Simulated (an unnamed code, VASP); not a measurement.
# SmS in two plane-wave programs

One calculation is typed for both programs; each brings its own data sets and cutoff. How far apart do they land? The cell is taken from a series of VASP runs on this material, whose earlier steps may have relaxed, scaled or displaced it; both programs get it as it stands.

Main program and level: unnamed code; plane waves, with VASP 6.6.1 beside it; band structure at r2SCAN, DFT+U, single point at r2SCAN, DFT+U and band structure at r2SCAN, DFT+U, spin-orbit coupling.

In doubt: a part-filled 4f shell, where there is one, can sit in one of many states, so energies may not be the lowest and differences between runs may mislead; derivatives with an open 4f shell can jump between states, which bears on forces and vibrations.

### Step 1. The structure

Symmetry: Fm-3m, No. 225, cubic system. Conventional cell: a = 5.845 Å, b = 5.845 Å, c = 5.845 Å, α = 90.00°, β = 90.00°, γ = 90.00°. Sm has 6 S at 2.92 Å nearest. Nearest to S lie 6 Sm at 2.92 Å. Farther neighbours and most contacts between anions are not listed.

Coordinates:

```xyz
2
Lattice="0.0000 2.9226 2.9226 2.9226 0.0000 2.9226 2.9226 2.9226 0.0000" Properties=species:S:1:pos:R:3 pbc="T T T"
Sm    2.9226    2.9226    2.9226
S     0.0000    0.0000    0.0000
```

### Step 2. VASP: band structure, r2SCAN, DFT+U

A single point gives forces, pressure and levels at one fixed geometry, so differences don't come from the geometry; what else differs is listed under the comparison.

Lines of VASP's logs that name or quote its potential files are left out.

Input file INCAR:

```
SYSTEM = SmS
PREC = Accurate
ENCUT = 450
EDIFF = 1E-06
NELM = 150
ISMEAR = 0
SIGMA = 0.05
LREAL = .FALSE.
ALGO = Normal
METAGGA = R2SCAN
LASPH = .TRUE.
NBANDS = 24
ISPIN = 2
MAGMOM = 5.454 -0.083
LDAU = .TRUE.
LDAUTYPE = 2
LDAUL = 3 -1
LDAUU = 6 0
LDAUJ = 0 0
LDAUPRINT = 1
LMAXMIX = 6
AMIX = 0.2
BMIX = 1E-04
AMIX_MAG = 0.8
BMIX_MAG = 1E-04
LORBIT = 11
LWAVE = .FALSE.
LCHARG = .FALSE.
KPAR = 2
```

Input file POSCAR:

```
SmS
1.0
    0.0000000000      2.9225601002      2.9225601002
    2.9225601002      0.0000000000      2.9225601002
    2.9225601002      2.9225601002      0.0000000000
Sm S
1 1
Direct
    0.5000000000      0.5000000000      0.5000000000
    0.0000000000      0.0000000000      0.0000000000
```

Input file KPOINTS:

```
Automatic mesh
0
Gamma
7 7 7
0 0 0
```

Input file KPOINTS_OPT:

```
Line mode
16
Line-mode
Reciprocal
  0.00000000   0.00000000   0.00000000 GAMMA
  0.50000000   0.00000000   0.50000000 X

  0.50000000   0.00000000   0.50000000 X
  0.50000000   0.25000000   0.75000000 W

  0.50000000   0.25000000   0.75000000 W
  0.37500000   0.37500000   0.75000000 K

  0.37500000   0.37500000   0.75000000 K
  0.00000000   0.00000000   0.00000000 GAMMA

  0.00000000   0.00000000   0.00000000 GAMMA
  0.50000000   0.50000000   0.50000000 L

  0.50000000   0.50000000   0.50000000 L
  0.62500000   0.25000000   0.62500000 U

  0.62500000   0.25000000   0.62500000 U
  0.50000000   0.25000000   0.75000000 W

  0.50000000   0.25000000   0.75000000 W
  0.50000000   0.50000000   0.50000000 L

  0.50000000   0.50000000   0.50000000 L
  0.37500000   0.37500000   0.75000000 K

  0.62500000   0.25000000   0.62500000 U
  0.50000000   0.00000000   0.50000000 X
```

The projector-augmented-wave data sets are Sm and S (PBE family, release 64).

The run is started by

```console
> mpirun -np 2 vasp_std
```

Numbers of over 12 decimals in the logs are rounded to 6 here.

What it wrote:

```text
[banner, memory and clock lines left out]
running    2 mpi-ranks, on    1 nodes
 distrk:  each k-point on    1 cores,    2 groups
 distr:  one band on    1 cores,    1 groups

 POSCAR found type information on POSCAR SmS
 POSCAR found :  2 types and       2 ions
|                                                                             |
|               ----> ADVICE to this user running VASP <----                  |
|                                                                             |
|     You enforced a specific xc type in the INCAR file but a different       |
|     [... a line on the potential file left out ...]
|     I HOPE YOU KNOW WHAT YOU ARE DOING!                                     |
|                                                                             |

 LDA part: xc-table for (None), standard interpolation
 POSCAR, INCAR and KPOINTS ok, starting setup
 FFT: planning ... GRIDC
 FFT: planning ... GRID_SOFT
 FFT: planning ... GRID
 WAVECAR not read
 entering main loop
       N       E                     dE             d eps       ncg     rms          rms(c)
DAV:   1     0.938415724298E+02    0.93842E+02   -0.73172E+03  2720   0.312E+03
DAV:   2    -0.291438045729E+02   -0.12299E+03   -0.11176E+03  2800   0.361E+02
DAV:   3    -0.440438719860E+02   -0.14900E+02   -0.14483E+02  3344   0.844E+01
DAV:   4    -0.457152377698E+02   -0.16714E+01   -0.15629E+01  3472   0.202E+01
DAV:   5    -0.458521598270E+02   -0.13692E+00   -0.13667E+00  3136   0.658E+00    0.915E+01
DAV:   6    -0.468029307602E+02   -0.95077E+00   -0.32569E+01  2600   0.866E+01    0.510E+01
DAV:   7    -0.460953187521E+02    0.70761E+00   -0.53235E+00  2728   0.469E+01    0.335E+01
DAV:   8    -0.462384288716E+02   -0.14311E+00   -0.10504E+00  3288   0.108E+01    0.208E+01
DAV:   9    -0.465842206445E+02   -0.34579E+00   -0.13352E+00  2976   0.146E+01    0.125E+01
DAV:  10    -0.468684566455E+02   -0.28424E+00   -0.89315E-01  3424   0.746E+00    0.650E+00
DAV:  11    -0.467879737044E+02    0.80483E-01   -0.30163E-01  2536   0.163E+01    0.415E+00
DAV:  12    -0.469336133316E+02   -0.14564E+00   -0.37907E-01  3376   0.102E+01    0.401E+00
DAV:  13    -0.469049286620E+02    0.28685E-01   -0.88335E-02  2656   0.117E+01    0.156E+00
DAV:  14    -0.468966361935E+02    0.82925E-02   -0.35703E-02  3416   0.428E+00    0.530E-01
DAV:  15    -0.468969601642E+02   -0.32397E-03   -0.34850E-03  3592   0.989E-01    0.440E-01
DAV:  16    -0.468972348016E+02   -0.27464E-03   -0.64983E-03  2624   0.147E+00    0.298E-01
DAV:  17    -0.468970024273E+02    0.23237E-03   -0.15877E-03  3336   0.494E-01    0.205E-01
DAV:  18    -0.468970489556E+02   -0.46528E-04   -0.65417E-05  3576   0.121E-01    0.173E-01
DAV:  19    -0.468969582975E+02    0.90658E-04   -0.30690E-04  2728   0.154E-01    0.143E-01
DAV:  20    -0.468969885235E+02   -0.30226E-04   -0.72471E-05  3160   0.251E-01    0.844E-02
DAV:  21    -0.468970138775E+02   -0.25354E-04   -0.34595E-05  3560   0.160E-01    0.476E-02
DAV:  22    -0.468970162286E+02   -0.23510E-05   -0.19127E-05  3136   0.286E-02    0.212E-02
DAV:  23    -0.468970169114E+02   -0.68285E-06   -0.10719E-06  1544   0.962E-03
   1 F= -.46897017E+02 E0= -.46894068E+02  d E =-.589751E-02  mag=     5.8725
 Start KPOINTS_OPT (optional k-point list driver)
k-point batch [1-20\160]
       N       E                     dE             ncg
DAV:   1     0.467564910881E+02   -0.89022E+04     2760
DAV:   2    -0.254554954571E+04   -0.25923E+04     2896
DAV:   3    -0.282826551511E+04   -0.28272E+03     3152
DAV:   4    -0.285819176261E+04   -0.29926E+02     3576
DAV:   5    -0.286017167652E+04   -0.19799E+01     3016
DAV:   6    -0.286035234424E+04   -0.18067E+00     3096
DAV:   7    -0.286036811582E+04   -0.15772E-01     2952
DAV:   8    -0.286036909549E+04   -0.97967E-03     3056
DAV:   9    -0.286036919540E+04   -0.99913E-04     2816
DAV:  10    -0.286036920396E+04   -0.85542E-05     2216
DAV:  11    -0.286036920462E+04   -0.66048E-06     1816
[...]
k-point batch [141-160\160]
       N       E                     dE             ncg
DAV:   1    -0.681432458480E+02   -0.14771E+05     2744
DAV:   2    -0.253383521399E+04   -0.24657E+04     2792
DAV:   3    -0.281845305514E+04   -0.28462E+03     3280
DAV:   4    -0.284614316105E+04   -0.27690E+02     3512
DAV:   5    -0.284816275477E+04   -0.20196E+01     3160
DAV:   6    -0.284834411675E+04   -0.18136E+00     2976
DAV:   7    -0.284836415640E+04   -0.20040E-01     3024
DAV:   8    -0.284836537004E+04   -0.12136E-02     2992
DAV:   9    -0.284836550115E+04   -0.13111E-03     3040
DAV:  10    -0.284836551029E+04   -0.91374E-05     2312
DAV:  11    -0.284836551147E+04   -0.11798E-05     2016
DAV:  12    -0.284836551160E+04   -0.12567E-06     1776
```

OUTCAR, selected parts (step 2):

```text
ion  position               nearest neighbor table
   1  0.500  0.500  0.500-   2 2.92   2 2.92   2 2.92   2 2.92   2 2.92   2 2.92
   2  0.000  0.000  0.000-   1 2.92   1 2.92   1 2.92   1 2.92   1 2.92   1 2.92

  LATTYP: Found a face centered cubic cell.
 ALAT       =     5.8451202004

 Subroutine GETGRP returns: Found 48 space group operations
 (whereof 48 operations were pure point group operations)

The static configuration has the point symmetry O_h .

 Found     20 irreducible k-points:

   k-points           NKPTS =     20   k-points in BZ     NKDIM =     20   number of bands    NBANDS=     24

   dimension x,y,z NGX =    30 NGY =   30 NGZ =   30
   dimension x,y,z NGXF=    60 NGYF=   60 NGZF=   60

   ENCUT  =  450.0 eV  33.07 Ry    5.75 a.u.   7.15  7.15  7.15*2*pi/ulx,y,z

   NELECT =      22.0000    total number of electrons

 k-points in reciprocal lattice and weights: Automatic mesh
   0.00000000  0.00000000  0.00000000       0.003
   0.14285714  0.00000000  0.00000000       0.023
   0.28571429  0.00000000  0.00000000       0.023
   0.42857143  0.00000000  0.00000000       0.023
   0.14285714  0.14285714  0.00000000       0.017
   0.28571429  0.14285714  0.00000000       0.070
   0.42857143  0.14285714  0.00000000       0.070
  -0.42857143  0.14285714  0.00000000       0.070
  -0.28571429  0.14285714  0.00000000       0.070
[...]
-0.42857143  0.42857143  0.14285714       0.070
  -0.28571429  0.42857143  0.14285714       0.070

atom =   1  type =  1  l = 3

 onsite density matrix

spin component  1

  0.8191 -0.0000  0.2099 -0.0000 -0.0000 -0.0000 -0.0000
 -0.0000  0.9830 -0.0000  0.0000 -0.0000  0.0000  0.0000
  0.2099 -0.0000  0.7107 -0.0000 -0.0000  0.0000 -0.0000
 -0.0000  0.0000 -0.0000  0.9816  0.0000 -0.0000 -0.0000
 -0.0000 -0.0000 -0.0000  0.0000  0.7107  0.0000 -0.2099
 -0.0000  0.0000  0.0000 -0.0000  0.0000  0.5481  0.0000
 -0.0000  0.0000 -0.0000 -0.0000 -0.2099  0.0000  0.8191

spin component  2

  0.0024 -0.0000  0.0011 -0.0000 -0.0000  0.0000 -0.0000
 -0.0000  0.0001  0.0000 -0.0000  0.0000  0.0000  0.0000
  0.0011  0.0000  0.0018 -0.0000  0.0000 -0.0000  0.0000
 -0.0000 -0.0000 -0.0000  0.0032  0.0000 -0.0000 -0.0000
 -0.0000  0.0000  0.0000  0.0000  0.0018 -0.0000 -0.0011
  0.0000  0.0000 -0.0000 -0.0000 -0.0000  0.0010 -0.0000
 -0.0000  0.0000  0.0000 -0.0000 -0.0011 -0.0000  0.0024

 occupancies and eigenvectors

  o =  0.0001  v =  0.0000  0.0000  0.0000  0.0000  0.0000  0.0000  0.0000  0.0000  1.0000 -0.0000  0.0000 -0.0000 -0.0000 -0.0000      0.0000  0.0000  0.0000  0.0000  0.0000  0.0000  0.0000  0.0000  0.0000  0.0000  0.0000  0.0000  0.0000  0.0000
  o =  0.0010  v =  0.0000  0.0000  0.0000  0.0000  0.0000  0.0000  0.0000  0.0129  0.0000 -0.0167 -0.0000  0.7904  0.0021  0.6122      0.0000  0.0000  0.0000  0.0000  0.0000  0.0000  0.0000  0.0000  0.0000  0.0000  0.0000  0.0000  0.0000  0.0000
  o =  0.0010  v =  0.0000  0.0000  0.0000  0.0000  0.0000  0.0000  0.0000  0.6122 -0.0000 -0.7904  0.0000 -0.0167 -0.0017 -0.0129      0.0000  0.0000  0.0000  0.0000  0.0000  0.0000  0.0000  0.0000  0.0000  0.0000  0.0000  0.0000  0.0000  0.0000
  o =  0.0010  v =  0.0000  0.0000  0.0000  0.0000  0.0000  0.0000  0.0000 -0.0010 -0.0000  0.0013 -0.0000  0.0017 -1.0000  0.0013      0.0000  0.0000  0.0000  0.0000  0.0000  0.0000  0.0000  0.0000  0.0000  0.0000  0.0000  0.0000  0.0000  0.0000
  o =  0.0032  v =  0.0000  0.0000  0.0000  0.0000  0.0000  0.0000  0.0000 -0.0074  0.0000 -0.0057 -1.0000  0.0015  0.0000 -0.0020      0.0000  0.0000  0.0000  0.0000  0.0000  0.0000  0.0000  0.0000  0.0000  0.0000  0.0000  0.0000  0.0000  0.0000
  o =  0.0032  v =  0.0000  0.0000  0.0000  0.0000  0.0000  0.0000  0.0000 -0.7895 -0.0000 -0.6116  0.0094  0.0306  0.0000 -0.0395      0.0000  0.0000  0.0000  0.0000  0.0000  0.0000  0.0000  0.0000  0.0000  0.0000  0.0000  0.0000  0.0000  0.0000
  o =  0.0032  v =  0.0000  0.0000  0.0000  0.0000  0.0000  0.0000  0.0000 -0.0395 -0.0000 -0.0306 -0.0020 -0.6116 -0.0000  0.7896      0.0000  0.0000  0.0000  0.0000  0.0000  0.0000  0.0000  0.0000  0.0000  0.0000  0.0000  0.0000  0.0000  0.0000
  o =  0.5481  v = -0.0013  0.0000  0.0016  0.0000  0.7657 -0.2488  0.5931  0.0000  0.0000  0.0000  0.0000  0.0000  0.0000  0.0000      0.0000  0.0000  0.0000  0.0000  0.0000  0.0000  0.0000  0.0000  0.0000  0.0000  0.0000  0.0000  0.0000  0.0000
  o =  0.5481  v = -0.6124 -0.0000  0.7906  0.0000 -0.0020 -0.0015 -0.0015  0.0000  0.0000  0.0000  0.0000  0.0000  0.0000  0.0000      0.0000  0.0000  0.0000  0.0000  0.0000  0.0000  0.0000  0.0000  0.0000  0.0000  0.0000  0.0000  0.0000  0.0000
  o =  0.5481  v = -0.0013 -0.0000  0.0017 -0.0000  0.1967  0.9685  0.1524  0.0000  0.0000  0.0000  0.0000  0.0000  0.0000  0.0000      0.0000  0.0000  0.0000  0.0000  0.0000  0.0000  0.0000  0.0000  0.0000  0.0000  0.0000  0.0000  0.0000  0.0000
  o =  0.9816  v = -0.0010 -0.0000 -0.0008 -1.0000 -0.0038 -0.0000  0.0049  0.0000  0.0000  0.0000  0.0000  0.0000  0.0000  0.0000      0.0000  0.0000  0.0000  0.0000  0.0000  0.0000  0.0000  0.0000  0.0000  0.0000  0.0000  0.0000  0.0000  0.0000
  o =  0.9816  v =  0.0002 -0.0000  0.0001 -0.0062  0.6124 -0.0000 -0.7906  0.0000  0.0000  0.0000  0.0000  0.0000  0.0000  0.0000      0.0000  0.0000  0.0000  0.0000  0.0000  0.0000  0.0000  0.0000  0.0000  0.0000  0.0000  0.0000  0.0000  0.0000
  o =  0.9816  v =  0.7906 -0.0000  0.6124 -0.0013 -0.0001 -0.0000  0.0002  0.0000  0.0000  0.0000  0.0000  0.0000  0.0000  0.0000      0.0000  0.0000  0.0000  0.0000  0.0000  0.0000  0.0000  0.0000  0.0000  0.0000  0.0000  0.0000  0.0000  0.0000
  o =  0.9830  v = -0.0000 -1.0000 -0.0000  0.0000 -0.0000 -0.0000  0.0000  0.0000  0.0000  0.0000  0.0000  0.0000  0.0000  0.0000      0.0000  0.0000  0.0000  0.0000  0.0000  0.0000  0.0000  0.0000  0.0000  0.0000  0.0000  0.0000  0.0000  0.0000

 average (electrostatic) potential at core
       1 -45.4248       2 -90.1323

 E-fermi :   5.1026

 spin component 1
 k-point     1 :       0.0000    0.0000    0.0000
  band No.  band energies     occupation
    ...
      8       0.7855      1.00000
      9       1.0193      1.00000
     10       2.7927      1.00000
     11       2.7927      1.00000
     12       2.7927      1.00000
     13       5.1732      0.02289
     14       5.1737      0.02224
     15       5.1737      0.02224
     16       5.8490      0.00000
     17       5.8490      0.00000
    ...

 k-point     2 :       0.1429    0.0000    0.0000
  band No.  band energies     occupation
    ...
     10       2.2087      1.00000
     11       2.3825      1.00000
     12       2.3825      1.00000
     13       5.1005      0.52373
     14       5.1008      0.52076
     15       5.1747      0.02074
     16       6.0190      0.00000
     17       6.2852      0.00000
     18       6.2853      0.00000
     19       7.4662      0.00000
    ...

 k-point     3 :       0.2857    0.0000    0.0000
  band No.  band energies     occupation
    ...
     10       1.6740      1.00000
     11       1.7989      1.00000
     12       1.7989      1.00000
     13       5.0282      0.98238
     14       5.0284      0.98207
     15       5.1773      0.01730
     16       6.5127      0.00000
     17       7.2995      0.00000
     18       7.2995      0.00000
     19       9.0729      0.00000
    ...

 k-point     4 :       0.4286    0.0000    0.0000
  band No.  band energies     occupation
    ...
     10       1.5083      1.00000
     11       1.5210      1.00000
     12       1.5210      1.00000
     13       4.9989      0.99832
     14       4.9992      0.99828
     15       5.1797      0.01468
     16       7.5527      0.00000
     17       8.4854      0.00000
     18       8.4855      0.00000
     19       8.9624      0.00000
    ...

 k-point     5 :       0.1429    0.1429    0.0000
  band No.  band energies     occupation
    ...
      8       0.7951      1.00000
      9       1.0324      1.00000
     10       1.9348      1.00000
     11       2.5258      1.00000
     12       2.5258      1.00000
     13       5.1369      0.16587
     14       5.1369      0.16585
     15       5.1377      0.16073
     16       5.3322      0.00000
     17       6.8167      0.00000
    ...

 k-point     6 :       0.2857    0.1429    0.0000
  band No.  band energies     occupation
    ...
     10       1.6412      1.00000
     11       2.0045      1.00000
     12       2.0993      1.00000
     13       5.0031      0.99757
     14       5.0633      0.86693
     15       5.1635      0.04248
     16       5.5097      0.00000
     17       7.5395      0.00000
     18       7.6438      0.00000
     19       8.1256      0.00000
    ...

  Total        0.0118471      0.0118471      0.0118471     -0.0000000     -0.0000000      0.0000000
  in kB        0.3801901      0.3801901      0.3801901     -0.0000000     -0.0000000      0.0000000
  external PRESSURE =       0.3801901 kB  Pullay stress =       0.0000000 kB

  energy-cutoff  :      450.00
  volume of cell :       49.93
      direct lattice vectors                 reciprocal lattice vectors
     0.000000000  2.922560100  2.922560100    -0.171082880  0.171082880  0.171082880
     2.922560100  0.000000000  2.922560100     0.171082880 -0.171082880  0.171082880
     2.922560100  2.922560100  0.000000000     0.171082880  0.171082880 -0.171082880

 POSITION                                       TOTAL-FORCE (eV/Angst)
 -----------------------------------------------------------------------------------
      2.92256      2.92256      2.92256         0.000000      0.000000      0.000000
      0.00000      0.00000      0.00000        -0.000000     -0.000000     -0.000000
 -----------------------------------------------------------------------------------
    total drift:                                0.000000     -0.000000      0.000000

  FREE ENERGIE OF THE ION-ELECTRON SYSTEM (eV)
  ---------------------------------------------------
  free  energy   TOTEN  =       -46.8970169114 eV

  energy  without entropy=      -46.8911194039  energy(sigma->0) =      -46.89406816

 total charge
# of ion       s       p       d       f       tot
--------------------------------------------------
    1        2.037   5.729   0.354   5.577  13.696
    2        1.307   2.481   0.000   0.000   3.788
--------------------------------------------------
tot          3.343   8.210   0.354   5.577  17.484

 magnetization (x)
# of ion       s       p       d       f       tot
--------------------------------------------------
    1       -0.033  -0.163   0.097   5.553   5.454
    2       -0.009  -0.074   0.000   0.000  -0.083
--------------------------------------------------
tot         -0.042  -0.236   0.097   5.553   5.371

[... 6 further parts left out ...]
```

The cell holds one magnetic atom, so no antiferromagnetic order fits into it. Spin-orbit coupling is off here; with elements this heavy it splits and shifts levels by tenths of an eV or more. DFT+U on an f shell has many metastable occupations, and no search among them was made.

[end of part 1 of 3]

[Lines on the potential files, build, host, timing and source positions are cut from VASP's logs without a mark.]

[Logs are printed without paths, hosts, clocks, repeated set-up lines and the standing remarks that a program may print on its own settings, such as how far it seeks lower states.]

[Hosts, paths, dates, database ids (printed as entryN), source tags and the programs' standing remarks are cut or masked in the printed files.]
